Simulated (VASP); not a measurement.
# SiTe2 (Fmmm) in VASP: notebook

Runs on SiTe2. Level: PBE. Tasks: single point, relaxation of cell and atoms.

Everything below comes from runs of VASP 6.6.1. Logs are shortened: lines on timing, memory, paths and dates and some standing lists are left out, and cuts for length are marked.

**1. The cell of the first run**

The structure is orthorhombic, space group Fmmm (No. 69). Conventional cell: a = 4.902 Å, b = 5.025 Å, c = 8.580 Å, α = 90.00°, β = 90.00°, γ = 90.00°. Si (site symmetry mmm) has 4 Te at 2.47 Å within 3.3 Å. Within 3.2 Å of Te (site symmetry 2/m) lie 4 Te at 2.45 to 2.51 Å and 2 Si at 2.47 Å.

**2. Single point, PBE**

The input, INCAR:

```
SYSTEM = SiTe2
PREC     = Accurate       ! precision mode
ENCUT    = 500            ! plane-wave cutoff, eV
EDIFF    = 1E-6           ! SCF threshold, eV
ISMEAR   = 0              ! smearing method
SIGMA    = 0.1            ! smearing width, eV
LREAL    = .False.        ! projectors in reciprocal space
LASPH    = .True.         ! aspherical terms in the spheres
NELM     = 120            ! most SCF steps
ALGO     = Normal         ! electronic algorithm
ISIF     = 2              ! what is computed and relaxed
LWAVE    = .False.        ! write WAVECAR
LCHARG   = .False.        ! write CHGCAR
GGA      = PE             ! functional
NBANDS   = 15             ! bands
GGA_COMPAT= .False.
```

The input, KPOINTS:

```
regular mesh
0
Gamma
  6 6 6
  0 0 0
```

The input, POSCAR:

```
SiTe2
1.0
    0.0000000000      2.5126163000      4.2898720200
    2.4507962600      0.0000000000      4.2898720200
    2.4507962600      2.5126163000      0.0000000000
Si Te
1 2
Direct
    0.5000000000      0.5000000000      0.5000000000
    0.0000000000      0.5000000000      0.0000000000
    0.5000000000      0.0000000000      0.5000000000
```

Potentials or basis: VASP PAW PBE potentials, release 64 (Si, Te).

Command:

```sh
> cat potpaw_PBE.64/Si/POTCAR potpaw_PBE.64/Te/POTCAR > POTCAR
> mpirun -np 1 vasp_std > vasp.out
```

OUTCAR:

```text
SYSTEM = SiTe2
   PREC = Accurate
   ENCUT = 500
   EDIFF = 1E-6
   ISMEAR = 0
   LREAL = .False.
   LASPH = .True.
   NELM = 120
   ISIF = 2
   GGA = PE

 ion  position               nearest neighbor table
   1  0.500  0.500  0.500-   3 2.47   2 2.47   3 2.47   2 2.47
   2  0.000  0.500  0.000-   3 2.45   3 2.45   1 2.47   1 2.47   3 2.51   3 2.51
   3  0.500  0.000  0.500-   2 2.45   2 2.45   1 2.47   1 2.47   2 2.51   2 2.51

  LATTYP: Found a face centered orthorhombic cell.
 ALAT       =     4.9015925200
 B/A-ratio  =     1.0252244713
 C/A-ratio  =     1.7503992845

  Lattice vectors:

 A1 = (   0.0000000000,   2.5126163000,   4.2898720200)
 A2 = (   2.4507962600,   0.0000000000,   4.2898720200)
 A3 = (   2.4507962600,   2.5126163000,   0.0000000000)

Analysis of symmetry for initial positions (statically):
=====================================================================
 Subroutine PRICEL returns:
 Original cell was already a primitive cell.

 Routine SETGRP: Setting up the symmetry group for a
 face centered orthorhombic supercell.

 Subroutine GETGRP returns: Found  8 space group operations
 (whereof  8 operations were pure point group operations)
 out of a pool of  8 trial point group operations.

The static configuration has the point symmetry D_2h.

Analysis of symmetry for dynamics (positions and initial velocities):
=====================================================================
 Subroutine PRICEL returns:
 Original cell was already a primitive cell.

 Routine SETGRP: Setting up the symmetry group for a
 face centered orthorhombic supercell.

 Subroutine GETGRP returns: Found  8 space group operations
 (whereof  8 operations were pure point group operations)
 out of a pool of  8 trial point group operations.

The dynamic configuration has the point symmetry D_2h.

 Subroutine INISYM returns: Found  8 space group operations
 (whereof  8 operations are pure point group operations),
 and found     1 'primitive' translations

----------------------------------------------------------------------------------------

                                     Primitive cell

  volume of cell :      52.8333

  direct lattice vectors                    reciprocal lattice vectors
     0.000000000  2.512616300  4.289872020    -0.204015327  0.198995764  0.116553594
     2.450796260  0.000000000  4.289872020     0.204015327 -0.198995764  0.116553594
     2.450796260  2.512616300  0.000000000     0.204015327  0.198995764 -0.116553594

  length of vectors
     4.971543283  4.940587440  3.509934897     0.307906330  0.307906330  0.307906330

  position of ions in fractional coordinates (direct lattice)
     0.500000000  0.500000000  0.500000000
     0.000000000  0.500000000  0.000000000
[... 90 lines left out ...]
   NELECT =      16.0000    total number of electrons
   NUPDOWN=      -1.0000    fix difference up-down
   EMIN   =  10.00;   EMAX   =-10.00  energy-range for DOS
   EFERMI =   0.00;   METHOD = LEGACY
   ISMEAR =     0;   SIGMA  =   0.10  broadening in eV -4-tet -1-fermi 0-gaus
   EFERMI_NEDOS =   21; number of points for ismear=-14 and -15
   IALGO  =     38    algorithm
   IMIX   =      4    mixing-type and parameters
     AMIX     =   0.40;   BMIX     =  1.00
     AMIX_MAG =   1.60;   BMIX_MAG =  1.00
  volume/ion in A,a.u.               =      17.61       118.85
  Fermi-wavevector in a.u.,A,eV,Ry     =   1.099374  2.077516 16.444326  1.208624
  Thomas-Fermi vector in A             =   2.235768
   LORBIT       =      0    0 simple, 1 ext, 2 COOP (PROOUT), +10 PAW based schemes
   GGA     = PE    functional components
   LHFCALC =     F    Hartree Fock is set to
   AEXX    =    0.0000 exact exchange contribution
   IVDW    =     0    specifies the selected vdW correction
   LEPSILON=     F    determine dielectric tensor
   LRPA    =     F    only Hartree local field effects (RPA)
 non-spin polarized calculation
 Gauss-broadening in eV      SIGMA  =   0.10
  energy-cutoff  :      500.00
  volume of cell :       52.83
 maximum number of plane-waves:      1366
   NGX = 19   NGY = 17   NGZ = 13

 number of electron      16.0000000 magnetization

 Free energy of the ion-electron system (eV)
  ---------------------------------------------------
  ext. energy  EPLUGINS =         0.00000000
  ---------------------------------------------------
  free energy    TOTEN  =        -1.81518388 eV

  energy without entropy =       -1.80041656  energy(sigma->0) =       -1.80780022

 E-fermi :  13.4034     XC(G=0): -11.4510

 val. band max:       13.3961787209   @ k =   0.5000   0.1667   0.0000
 cond. band min:      13.4148707587   @ k =  -0.1667   0.0000   0.1667
 fundamental gap:      0.0186920378
 Fermi energy:        13.4033505237

 k-point     1 :       0.0000    0.0000    0.0000
  band No.  band energies     occupation
      1      -6.1469      2.00000
      2       3.7126      2.00000
      3       6.1425      2.00000
      4       6.5580      2.00000
      5       6.5904      2.00000
      6       6.8361      2.00000
      7      10.6025      2.00000
      8      13.0955      1.99999
      9      14.0301      0.00000
     10      15.6541      0.00000
     11      16.4316      0.00000
     12      18.0668      0.00000
     13      18.8903      0.00000
     14      21.2387      0.00000
[... 401 lines left out ...]
      2       1.7936      2.00000
      3       2.8608      2.00000
      4       4.6230      2.00000
      5      10.7249      2.00000
      6      10.8756      2.00000
      7      11.7726      2.00000
      8      12.6061      2.00000
      9      13.6731      0.00014
     10      15.6307      0.00000
     11      16.9671      0.00000
     12      17.2821      0.00000
     13      19.4642      0.00000
     14      19.6066      0.00000
     15      20.8098      0.00000

 [... further k-points ...]
[... 5 lines left out ...]
  --------------------------------------------------------------------------------------
  -------------------------------------------------------------------------------------
  Total       42.2086581     33.9253649     17.4892375      0.0000000      0.0000000      0.0000000
  in kB     1279.9836261   1028.7915704    530.3636414      0.0000000      0.0000000      0.0000000
  external PRESSURE =     946.3796126 kB  Pullay stress =       0.0000000 kB

 VOLUME and BASIS-vectors are now :
 -----------------------------------------------------------------------------
  energy-cutoff  :      500.00
  volume of cell :       52.83
      direct lattice vectors                 reciprocal lattice vectors
     0.000000000  2.512616300  4.289872020    -0.204015327  0.198995764  0.116553594
     2.450796260  0.000000000  4.289872020     0.204015327 -0.198995764  0.116553594
     2.450796260  2.512616300  0.000000000     0.204015327  0.198995764 -0.116553594

 POSITION                                       TOTAL-FORCE (eV/Angst)
 -----------------------------------------------------------------------------------
      2.45080      2.51262      4.28987         0.000000     -0.000000     -0.000000
      1.22540      0.00000      2.14494         0.000000     -0.000000     -0.000000
      1.22540      2.51262      2.14494         0.000000      0.000000      0.000000
 -----------------------------------------------------------------------------------
    total drift:                                0.000000      0.000000     -0.000000

  FREE ENERGIE OF THE ION-ELECTRON SYSTEM (eV)
  ---------------------------------------------------
  free  energy   TOTEN  =        -1.8151838831 eV

  energy  without entropy=       -1.8004165607  energy(sigma->0) =       -1.80780022
```

OSZICAR:

```text
N       E                     dE             d eps       ncg     rms          rms(c)
DAV:   1     0.686141299834E+02    0.68614E+02   -0.63028E+03  1380   0.890E+02
DAV:   2     0.744695917740E+00   -0.67869E+02   -0.63166E+02  1845   0.151E+02
DAV:   3    -0.231012905290E+01   -0.30548E+01   -0.30116E+01  1898   0.331E+01
DAV:   4    -0.234773407374E+01   -0.37605E-01   -0.37581E-01  1661   0.443E+00
DAV:   5    -0.234845158687E+01   -0.71751E-03   -0.71748E-03  1898   0.618E-01    0.286E+01
DAV:   6    -0.187480209927E+01    0.47365E+00   -0.57994E-01  1590   0.475E+00    0.179E+01
DAV:   7    -0.182182336473E+01    0.52979E-01   -0.18492E-01  1863   0.237E+00    0.389E+00
DAV:   8    -0.181639629676E+01    0.54271E-02   -0.25584E-02  1632   0.992E-01    0.664E-01
DAV:   9    -0.181524896390E+01    0.11473E-02   -0.27116E-03  1562   0.326E-01    0.321E-01
DAV:  10    -0.181520299008E+01    0.45974E-04   -0.32158E-04  1814   0.112E-01    0.802E-02
DAV:  11    -0.181519066204E+01    0.12328E-04   -0.22754E-05  1709   0.311E-02    0.349E-02
DAV:  12    -0.181518477207E+01    0.58900E-05   -0.66184E-06  1646   0.150E-02    0.305E-02
DAV:  13    -0.181518339053E+01    0.13815E-05   -0.12171E-06  1190   0.751E-03    0.351E-03
DAV:  14    -0.181518388311E+01   -0.49259E-06   -0.13701E-07   900   0.236E-03
   1 F= -.18151839E+01 E0= -.18078002E+01  d E =-.147673E-01
```

Wall time 16 s (1 thread of Intel Xeon 6975P-C (Granite Rapids), shared host); peak memory 0.2 GiB.

What came out:

- Free energy: -1.8152 eV
- Pressure: 94.6 GPa
- Band gap on the k mesh: zero (band 8 reaches 14.06 eV, above the bottom of band 9 at 12.41 eV)

Levels at points of the mesh, in eV from the Fermi level:
```tsv
k point	band 6	band 7	band 8	band 9	band 10	band 11
(0.00, 0.00, 0.00)	-6.57	-2.80	-0.31	0.63	2.25	3.03
(0.50, 0.00, 0.00)	-3.35	-1.71	-1.26	-0.48	-0.17	3.26
(0.50, 0.50, 0.00)	-1.49	0.14	0.66	0.98	3.97	4.06
(0.50, 0.00, 0.50)	-5.37	-5.16	-0.63	1.27	1.53	6.36
(0.00, 0.50, 0.50)	-3.68	-3.57	-0.67	-0.35	0.30	7.21
```

Caveat: spin-orbit coupling is left out, which moves the levels of the heavy elements.

**3. Single point, PBE**

This run uses another cell than the first one, of 32.81 Å³/atom, 1.863 times its volume.

The input, INCAR:

```
ALGO = Normal
EDIFF = 1E-6
ENCUT = 500
GGA = PE
GGA_COMPAT = False
ISIF = 2
ISMEAR = 0
LASPH = True
LCHARG = False
LREAL = False
LWAVE = False
NBANDS = 15
NELM = 120
PREC = Accurate
SIGMA = 0.1
```

The input, KPOINTS:

```
k-points
0
Gamma
  6 6 6
```

The input, POSCAR:

```
SiTe2
1.0
    0.0000000000      3.4945307609      4.2486734403
    3.3143492617      0.0000000000      4.2486734403
    3.3143492617      3.4945307609      0.0000000000
Si Te
1 2
Direct
    0.5000000000      0.5000000000      0.5000000000
    0.0000000000      0.5000000000      0.0000000000
    0.5000000000      0.0000000000      0.5000000000
```

Potentials or basis: VASP PAW PBE potentials, release 64 (Si, Te).

Command:

```sh
> cat potpaw_PBE.64/Si/POTCAR potpaw_PBE.64/Te/POTCAR > POTCAR
> mpirun -np 1 vasp_std > vasp.out
```

It took 26 s on 1 thread of Intel Xeon 6975P-C (Granite Rapids), shared host; peak memory 0.25 GiB.

It converged, with:

```yaml
Free_energy: -10.1094 eV
Pressure: 0.0 GPa
Band_gap_on_the_k_mesh: zero (band 8 reaches 6.48 eV, above the bottom of band 9 at 3.93 eV)
```

Stress tensor (GPa, compression positive):
```
-0.16  0.00  0.00
 0.00  0.20  0.00
 0.00  0.00  0.00
```

Levels at points of the mesh, in eV from the Fermi level:
| k point | band 6 | band 7 | band 8 | band 9 | band 10 | band 11 |
| --- | --- | --- | --- | --- | --- | --- |
| (0.00, 0.00, 0.00) | -2.78 | -2.43 | -0.84 | 1.08 | 2.02 | 2.97 |
| (0.50, 0.00, 0.00) | -1.97 | -1.82 | -1.78 | 0.51 | 1.23 | 1.49 |
| (0.50, 0.50, 0.00) | -0.93 | -0.41 | 0.50 | 1.29 | 1.43 | 1.53 |
| (0.50, 0.00, 0.50) | -4.67 | -2.05 | 1.65 | 1.67 | 1.82 | 3.70 |
| (0.00, 0.50, 0.50) | -1.55 | -1.07 | 0.83 | 1.07 | 1.49 | 1.50 |

Caveat: spin-orbit coupling is left out, which moves the levels of the heavy elements.

**4. Relaxation of cell and atoms, PBE**

The input, INCAR:

```
SYSTEM = SiTe2
PREC = Accurate
ENCUT = 500
EDIFF = 1E-7
ISMEAR = 0
SIGMA = 0.1
LREAL = .False.
LASPH = .True.
NELM = 120
ALGO = Normal
ISIF = 3
LWAVE = .False.
LCHARG = .False.
GGA = PE
IBRION = 2
NSW = 90
EDIFFG = -0.04
GGA_COMPAT = .False.
NELMIN = 4
```

The input, KPOINTS:

```
regular mesh
0
Gamma
  6 6 6
  0 0 0
```

The input, POSCAR:

```
SiTe2
1.0
    0.0000000000      2.5126163000      4.2898720200
    2.4507962600      0.0000000000      4.2898720200
    2.4507962600      2.5126163000      0.0000000000
Si Te
1 2
Direct
    0.5000000000      0.5000000000      0.5000000000
    0.0000000000      0.5000000000      0.0000000000
    0.5000000000      0.0000000000      0.5000000000
```

Command:

```sh
> cat potpaw_PBE.64/Si/POTCAR potpaw_PBE.64/Te/POTCAR > POTCAR
> mpirun -np 1 vasp_std > vasp.out
```

Wall time 2.4 min (1 thread of Intel Xeon 6975P-C (Granite Rapids), shared host); peak memory 0.2 GiB.

The run converged. Its results:

| Quantity | Value |
| --- | --- |
| Free energy | -10.1023 eV |
| Relaxed volume | 32.80 Å³/atom |
| Relaxed cell | a = 5.510 Å, b = 5.387 Å, c = 4.813 Å, α = 65.10°, β = 62.48°, γ = 52.41° |
| Space group after relaxing (to 0.05 Å) | Fmmm (No. 69) |
| Energy gained by relaxing | 2762.4 meV/atom |
| Ionic steps | 15 |
| Pressure after relaxing | 0.1 GPa |
| Band gap on the k mesh | zero (band 8 reaches 6.49 eV, above the bottom of band 9 at 3.92 eV) |

Stress tensor (GPa, compression positive):
```
 0.05  0.00  0.00
 0.00  0.16  0.00
 0.00  0.00 -0.01
```

Step by step:
```
step  energy change (eV)  largest force (eV/Å)  pressure (GPa)  volume (Å³)
   1              0.0000                0.0000           94.64        52.83
   2             -5.5987                0.0000           -5.89       175.63
   3             -8.1314                0.0000           -0.92        98.58
   4             -8.1337                0.0000           -0.51        97.49
   5             -8.1330                0.0000           -0.09        96.42
   6             -8.1742                0.0000            0.32        95.45
   7             -8.1935                0.0000            0.65        94.33
   8             -8.2223                0.0000            2.10        91.84
   9             -8.2617                0.0000            1.45        94.00
  10             -8.2589                0.0000            0.14        99.99
  11             -8.2825                0.0000            0.70        96.98
  12             -8.2865                0.0000            0.09        98.03
  13             -8.2865                0.0000            0.03        98.12
  14             -8.2868                0.0000            0.04        98.21
  15             -8.2871                0.0000            0.07        98.41
```

Final structure:
```
Si Te
1.0
     0.00000    3.50017    4.25491
     3.30389    0.00000    4.25491
     3.30389    3.50017    0.00000
Si Te
1 2
Direct
  0.50000 0.50000 0.50000
  0.00000 0.50000 0.00000
  0.50000 0.00000 0.50000
```

Levels at points of the mesh, in eV from the Fermi level:
| k point | band 5 | band 6 | band 7 | band 8 | band 9 | band 10 | band 11 | band 12 |
| --- | --- | --- | --- | --- | --- | --- | --- | --- |
| (0.00, 0.00, 0.00) | -3.94 | -2.76 | -2.45 | -0.86 | 1.14 | 2.01 | 2.96 | 3.02 |
| (0.50, 0.00, 0.00) | -2.52 | -1.97 | -1.82 | -1.77 | 0.51 | 1.23 | 1.48 | 5.17 |
| (0.50, 0.50, 0.00) | -3.17 | -0.93 | -0.41 | 0.47 | 1.29 | 1.43 | 1.58 | 1.93 |
| (0.50, 0.00, 0.50) | -5.07 | -4.66 | -2.08 | 1.66 | 1.70 | 1.81 | 3.68 | 5.15 |
| (0.00, 0.50, 0.50) | -4.08 | -1.54 | -1.08 | 0.83 | 1.06 | 1.48 | 1.50 | 2.16 |

Caveat: the volume moved by over 15 % at a fixed basis, so the end points are rough; spin-orbit coupling is left out, which moves the levels of the heavy elements.

**5. The runs side by side**

```tsv
task	cell	gap on the mesh (eV)	pressure (GPa)
single point	a = 4.972, b = 4.941, c = 3.510 Å, angles 69.7, 68.8, 41.5°, 3 atoms	none	94.6
single point	a = 5.501, b = 5.389, c = 4.816 Å, angles 65.0, 62.6, 52.5°, 3 atoms	none	0.0
relaxation of cell and atoms	relaxed from a = 4.972, b = 4.941, c = 3.510 Å, angles 69.7, 68.8, 41.5°, 3 atoms	none	0.1
```

Alike in all rows: level PBE; potentials or basis VASP PAW PBE potentials, release 64 (Si, Te); no spin polarisation; k mesh 6 × 6 × 6; cutoff (eV) 500; smearing gaussian 0.1 eV.

Caveats: spin-orbit coupling is left out, which moves the levels of the heavy elements; the volume moved by over 15 % at a fixed basis, so the end points are rough (some runs).

Total energies depend on the potentials used, so only differences within one code and one set of settings carry meaning.
